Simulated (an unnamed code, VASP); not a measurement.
## CrTe in two plane-wave programs

Wanted: the spread between two codes on one cell, functional and k mesh. The cell is taken from a series of VASP runs on this material, whose earlier steps may have relaxed, scaled or displaced it; both programs get it as it stands.

Main program and level: unnamed code; plane waves, with VASP 6.6.1 beside it; relaxation of cell and atoms at PBE and relaxation of cell and atoms at PBEsol.

In doubt: warnings of the run leave room for a lower electronic state, so energies may not be the lowest and differences between runs may mislead.

## Step 1: Set-up

The structure is hexagonal, space group P6_3/mmc (No. 194). The conventional cell has a = 4.123 Å, b = 4.123 Å, c = 6.306 Å, α = 90.00°, β = 90.00°, γ = 120.00°. Nearest to Te lie 6 Cr at 2.86 Å. Nearest to Cr lie 6 Te at 2.86 Å and 2 Cr at 3.15 Å. Farther neighbours and most contacts between anions are not listed.

## Step 2: unnamed code: relaxation of cell and atoms, PBE

The unnamed code runs on its default PAW (the set named soft_2) files.

The relaxed volume is the usual yardstick between codes: its relative difference is about their pressure difference at one cell divided by the bulk modulus.

Contents of input.yaml:

```yaml
crystal:
  lattice:
    - [4.1232469299, 0.0, 0.0]
    - [-2.061623465, 3.5708365873, 0.0]
    - [0.0, 0.0, 6.3062826452]
  atoms:
    - { symbol: Te, position: [0.6666666667, 0.3333333333, 0.75] }
    - { symbol: Te, position: [0.3333333333, 0.6666666667, 0.25] }
    - { symbol: Cr, position: [0.0, 0.0, 0.5], spin: 3.0 }
    - { symbol: Cr, position: [0.0, 0.0, 0.0], spin: 3.0 }
hamiltonian:
  xc: pbe
  pseudopotentials: { kind: paw }
magnetization:
  spin_polarized: true
kpoints:
  mp_grid: { grid: [10, 10, 6] }
scf:
  occupations: { method: gaussian, width: 0.05 }
relax:
  f_tol: 0.01
  max_steps: 60
  cell: { stress_tol: 0.05 }
output:
  forces: true
  stress: true
```

Run with:

```
$ dft run input.yaml --threads 4 --pin off --max-ram 9216MiB --backend cpu --events-out ev --progress --plain --runs-dir out
```

Numbers of over 12 decimals in the logs are rounded to 6 here.

Output:

```text
Engine: dft, aarch64-unknown-linux-gnu
Pseudopotentials: kind: paw
Pseudopotential: Te, paw, valence charge 16, recommended cutoff 420 eV (normal), Te.paw
Pseudopotential: Cr, paw, valence charge 14, recommended cutoff 420 eV (normal), Cr.paw
Functional definition: PBE
  parameter kappa = 0.804
  parameter beta = 0.066725
  exchange = pbe_x(kappa = kappa, mu = beta*pi^2/3)
  correlation = pbe_c(beta = beta)
Crystal: 4 atoms, lattice volume = 92.850 Å³
Basis set: ecut = 420 eV, 1785 PW (Γ), exchange–correlation on 60×60×90 points (8 copies of the dense FFT grid, shifted against one another)
Bands: 40, of which v1, the nominal top of the filled ones, is band 30 counted from 1 (29 counted from 0)
Symmetry: 24 space group operations
Space group: P63/mmc (ITA 194), of the structure as read, at distance tolerance 4.5e-5 Å
Magnetic group: BNS 194.263 (UNI 1493), of the structure as read, at distance tolerance 4.5e-5 Å
k-points: 56 of 600
Non-local potential: Te, projectors of the file, l = 0: 2, l = 1: 2, l = 2: 2, l = 3: 2
Non-local potential: Cr, projectors of the file, l = 0: 3, l = 1: 2, l = 2: 3, l = 3: 1
PAW form: soft (Blöchl's): semilocal exchange-correlation on the pseudo side does not see the compensation charge
PAW one-centre angular grid: Te, 590 points (default); XC on 64 Gauss nodes
PAW one-centre angular grid: Cr, 590 points (default); XC on 64 Gauss nodes
Initial density: superposition of atomic densities (chi_scale 0.1, normalization cell)
Starting moments: Σ|m| = 6 μB on 2 of 4 sites
Initial wavefunctions: pseudopotential atomic-orbital guess
Functional: x = pbe(κ = 0.804, μ = 0.219515), c = pbe(β = 0.066725)
SCF iter   1: F=—  HF=-20715.615548 eV  |F-HF|=—  |Δ(HF+E_count)|=         —  Δρ=4.43e-2 (↑2.81e-2 ↓4.43e-2)  dr2=4.95e0  dr2_m=1.65e-1  M=6.297 μB ∫|m|=6.471 μB  β_m=0.30  ethr=3.10e-3  ⟨swp⟩=6.6  Hψ=17418  notcnv=0
Mixer restart at iter 1: flushing history
preconditioner: auto → Kerker (q_TF=auto, 2.537 Å⁻¹)  [metal: Δε(μ)=0.001 eV  Ē_g=7.036 eV  σ=0.050 eV  W_gap=0.02  n_scr=22 (ndim 8)  ℏωp=18.9 eV  f_vac=0.000  D(μ)=4.10/eV (n_scr^D=34)]
spin=Collinear: Kerker preconditioning applied to the charge; magnetization (m = ρ↑ − ρ↓) channel mixes plain (no charge-response kernel on spin).
SCF iter   2: F=—  HF=-20715.161745 eV  |F-HF|=—  |Δ(HF+E_count)|=   4.54e-1  Δρ=3.24e-2 (↑1.44e-2 ↓3.24e-2)  dr2=1.19e0  dr2_m=3.18e-1  M=6.543 μB ∫|m|=6.762 μB  β_m=0.45  ethr=3.10e-3  ⟨swp⟩=2.5  Hψ=6886  notcnv=0  defer=282
SCF iter   3: F=—  HF=-20715.140002 eV  |F-HF|=—  |Δ(HF+E_count)|=   2.17e-2  Δρ=1.85e-2 (↑1.85e-2 ↓1.79e-2)  dr2=1.04e-1  dr2_m=2.52e-1  M=6.862 μB ∫|m|=7.183 μB  β_m=0.55  ethr=1.99e-3  ⟨swp⟩=2.0  Hψ=5836  notcnv=0  defer=282
SCF iter   4: F=—  HF=-20715.495811 eV  |F-HF|=—  |Δ(HF+E_count)|=         —  Δρ=2.40e-2 (↑2.40e-2 ↓1.54e-2)  dr2=7.73e-2  dr2_m=3.20e-1  M=7.700 μB ∫|m|=8.151 μB  β_m=0.72  ethr=1.73e-4  ⟨swp⟩=2.1  Hψ=8196  notcnv=0  defer=279
Mixer restart at iter 4: flushing history
SCF iter   5: F=—  HF=-20715.457919 eV  |F-HF|=—  |Δ(HF+E_count)|=   3.79e-2  Δρ=5.21e-3 (↑2.78e-3 ↓5.21e-3)  dr2=1.03e-2  dr2_m=1.15e-2  M=7.704 μB ∫|m|=8.160 μB  β_m=0.78  ethr=1.29e-4  ⟨swp⟩=2.5  Hψ=9053  notcnv=0  defer=279
SCF iter   6: F=—  HF=-20715.464301 eV  |F-HF|=—  |Δ(HF+E_count)|=   6.38e-3  Δρ=6.04e-3 (↑6.04e-3 ↓2.30e-3)  dr2=1.57e-2  dr2_m=1.31e-2  M=7.807 μB ∫|m|=8.291 μB  β_m=0.72  ethr=1.72e-5  ⟨swp⟩=2.0  Hψ=8772  notcnv=0  defer=279
SCF iter   7: F=—  HF=-20715.458774 eV  |F-HF|=—  |Δ(HF+E_count)|=   5.53e-3  Δρ=5.18e-4 (↑3.70e-4 ↓5.18e-4)  dr2=9.06e-4  dr2_m=3.24e-5  M=7.801 μB ∫|m|=8.283 μB  β_m=0.86  ethr=1.72e-5  ⟨swp⟩=2.2  Hψ=9032  notcnv=0  defer=269
SCF iter   8: F=—  HF=-20715.459016 eV  |F-HF|=—  |Δ(HF+E_count)|=   2.42e-4  Δρ=1.16e-4 (↑1.16e-4 ↓9.41e-5)  dr2=3.24e-5  dr2_m=4.41e-6  M=7.812 μB ∫|m|=8.300 μB  β_m=0.93  ethr=1.51e-6  ⟨swp⟩=2.0  Hψ=5835  notcnv=0  defer=269
SCF iter   9: F=—  HF=-20715.459069 eV  |F-HF|=—  |Δ(HF+E_count)|=   5.34e-5  Δρ=1.32e-4 (↑1.32e-4 ↓5.50e-5)  dr2=3.77e-5  dr2_m=1.67e-6  M=7.811 μB ∫|m|=8.300 μB  β_m=0.93  ethr=5.40e-8  ⟨swp⟩=2.0  Hψ=6789  notcnv=0  defer=269
SCF iter  10: F=—  HF=-20715.459078 eV  |F-HF|=—  |Δ(HF+E_count)|=   8.51e-6  Δρ=3.18e-5 (↑1.70e-5 ↓3.18e-5)  dr2=3.97e-6  dr2_m=1.22e-7  M=7.810 μB ∫|m|=8.299 μB  β_m=0.96  ethr=5.40e-8  ⟨swp⟩=1.8  Hψ=5291  notcnv=0  defer=269
SCF iter  11: F=—  HF=-20715.459079 eV  |F-HF|=—  |Δ(HF+E_count)|=   7.50e-7  Δρ=8.41e-6 (↑6.93e-6 ↓8.41e-6)  dr2=3.36e-7  dr2_m=3.44e-9  M=7.810 μB ∫|m|=8.298 μB  β_m=0.98  ethr=6.62e-9  ⟨swp⟩=2.0  Hψ=5617  notcnv=0  defer=269
SCF iter  12: F=—  HF=-20715.459079 eV  |F-HF|=—  |Δ(HF+E_count)|=   2.56e-7  Δρ=5.01e-6 (↑5.01e-6 ↓2.43e-6)  dr2=5.24e-8  dr2_m=2.61e-9  M=7.810 μB ∫|m|=8.298 μB  β_m=0.94  ethr=5.59e-10  ⟨swp⟩=2.1  Hψ=6037  notcnv=0  defer=269
SCF iter  13: F=-20715.459079 eV  HF=-20715.459079 eV  |F-HF|=3.66e-8  |Δ(HF+E_count)|=   1.79e-8  Δρ=3.91e-6 (↑3.91e-6 ↓1.70e-6)  dr2=4.25e-8  dr2_m=1.28e-9  M=7.810 μB ∫|m|=8.298 μB  ethr=8.73e-11  ⟨swp⟩=2.1  Hψ=12898  notcnv=0
SCF 1 converged in 13 iterations: F = -20715.459079 eV  dr2 = 4.25e-8
  greatest PAW one-centre occupation: 1.000 electrons in one spin orbital (limit 2), on the Cr atom at site 3 (counted from 0), in its partial waves of l = 0
relax step   1: F+E_penalty+E_count = -20715.45907900 eV  Δ(F+E_penalty+E_count) = +0.000e0 eV  max|allowed force component| = 6.939e-18 eV/Å  Δτ_max = 0.0000 Å  P = +0.276 GPa  Ω = 92.850 Å³  (13 SCF iters, dr2 threshold 1.00e-7 eV, accepted)
[...]
relax step   2: F+E_penalty+E_count = -20715.45932678 eV  Δ(F+E_penalty+E_count) = -2.478e-4 eV  max|allowed force component| = 1.272e-17 eV/Å  Δτ_max = 0.0000 Å  P = -0.096 GPa  Ω = 93.566 Å³  energy of the carried Pulay correction = -1.514e-4 eV  (7 SCF iters, dr2 threshold 2.12e-7 eV, accepted)
[...]
relax step   3: F+E_penalty+E_count = -20715.45943167 eV  Δ(F+E_penalty+E_count) = -1.049e-4 eV  max|allowed force component| = 3.469e-18 eV/Å  Δτ_max = 0.0000 Å  P = +0.001 GPa  Ω = 93.388 Å³  energy of the carried Pulay correction = -1.132e-4 eV  (6 SCF iters, dr2 threshold 3.51e-8 eV, accepted)
[...]
relax step   4: F+E_penalty+E_count = -20715.45955626 eV  Δ(F+E_penalty+E_count) = -1.246e-4 eV  max|allowed force component| = 2.458e-18 eV/Å  Δτ_max = 0.0000 Å  P = +0.001 GPa  Ω = 93.388 Å³  stress off target by 3.95e-3 GPa  SCF on the basis re-selected at this cell (its energy is not comparable with the rows above)  (7 SCF iters)
basis re-selected at this cell: Δ(F+E_penalty+E_count) = -1.246e-4 eV, ΔP = +0.001 GPa vs the last step (what re-selecting the basis moved, of the pressure what is left beyond the Pulay correction that the steps carried, after the strain that the cell walked since its last selection, with what the two solves' SCF thresholds leave and, on support functions, any second-order correction that the steps lacked; it is no m [...]
WARN: an SCF from antiferromagnetic starting moments (0.00, 0.00, -3.67, 3.67 Bohr magnetons, atom by atom) was not made, by what the run has read of turns of its moments that order reads lower: the deck asks for what bars it, or types moments that do (magnetization.spin_polarized, in the input reference, names some of the keys), or the run goes by scf.lower_state_search: light, the default, which as a rule tries one only behind a close that has lost an order of both signs, or on which an open d or half-filled 4f shell of a PAW file has lost a moment that was set nearer to Hund's than to what is left; [rest of the remark cut]
SCF converged after 7 iterations
Magnetization: 7.8359 μB (33.9180 up, 26.0820 down)
Absolute magnetization: 8.3399 μB (∫|ρ↑−ρ↓|, with the PAW one-centre terms)
Spin contamination: 0.1794 ħ² per cell (⟨S²⟩ above its minimum at these occupations)
Per-site moments (μB) at R_I (Å): [(-0.098830, 1.180072), (-0.098830, 1.180072), (3.672186, 1.180072), (3.672186, 1.180072)]
Free energy (F): -20715.459556 eV
Harris-Foulkes:  -20715.459556 eV  (|F-HF|=7.28e-12)
Internal energy: -20715.457558 eV  (E = F + TS)
E sigma→0 (E₀):  -20715.458557 eV
Entropy (-TS):   -0.001998 eV (-0.499 meV/atom)
Fermi energy:    11.846926 eV
--- Per-component energies (eV) ---
  E_band       = -934.255004
  E_kinetic    = 1046.321765
  E_local      = -5587.037445  (includes V_loc(G=0)·N_el)
  E_nonlocal   = -447.959801
  E_hartree    = 2935.598940
  E_xc         = -524.363704
  E_vxc        = -559.802870  (∫ρ·V_xc dr)
  E_paw        = -11727.207644  (= ΣΔE_a)
  E_vpaw       = -1256.974808  (= ΣTr[D̂ρ^β])
  E_aug_tail   = 0.000407  (compensation charges beyond the density's cutoff)
  E_ewald      = -6410.810076
  E_smearing   = -0.001998  (= −TS)
  E_closure    = 0.000000  (closes the sum)
  Σ components = -20715.459556   (vs F -20715.459556, Δ=0.00e0)
--- Forces (eV/Å), atoms counted from 1 ---
  atom   1  Te    -0.00000000    -0.00000000    -0.00000000
  atom   2  Te     0.00000000     0.00000000     0.00000000
  atom   3  Cr    -0.00000000    -0.00000000     0.00000000
  atom   4  Cr    -0.00000000     0.00000000    -0.00000000
  max |Σ_I F_I| component: 1.73e-18 eV/Å
--- Stress (GPa, compression-positive) ---
        0.000077       0.000000      -0.000000
       -0.000000       0.000077      -0.000000
       -0.000000      -0.000000       0.003952
  P = ⅓ Tr σ = 0.0014 GPa (0.014 kbar)
--- Relaxed structure (3 steps of the walk, 3 accepted, 1 SCFs on fresh bases) ---
  F+E_penalty+E_count = -20715.45955626 eV   max|allowed force component| = 2.458e-18 eV/Å   (the final SCF, on the basis selected at the relaxed cell)
  cell:  # Å, volume = 93.3877 Å³
    - [4.131187, 2.8923086352728547e-11, 0]
    - [-2.065594, 3.577713, 2.545216717947053e-19]
    - [0, 4.4949847533368455e-19, 6.318430]
  atoms:
    - { symbol: Te, position: [0.666667, 0.333333, 0.75] }
    - { symbol: Te, position: [0.333333, 0.666667, 0.250000] }
    - { symbol: Cr, position: [0, 0, 0.500000] }
    - { symbol: Cr, position: [0, 0, 0] }
```

Wall time 25 s (4 threads of Arm Neoverse V1, shared host); peak memory 0.65 GiB; 93 s of CPU time.

(Part 1 of 3 ends here.)

[Lines on the potential files, build, host, timing and source positions are cut from VASP's logs without a mark.]

[Logs are printed without paths, hosts, clocks, repeated set-up lines and the standing remarks that a program may print on its own settings, such as how far it seeks lower states.]

[Hosts, paths, dates, database ids (printed as entryN), source tags and the programs' standing remarks are cut or masked in the printed files.]
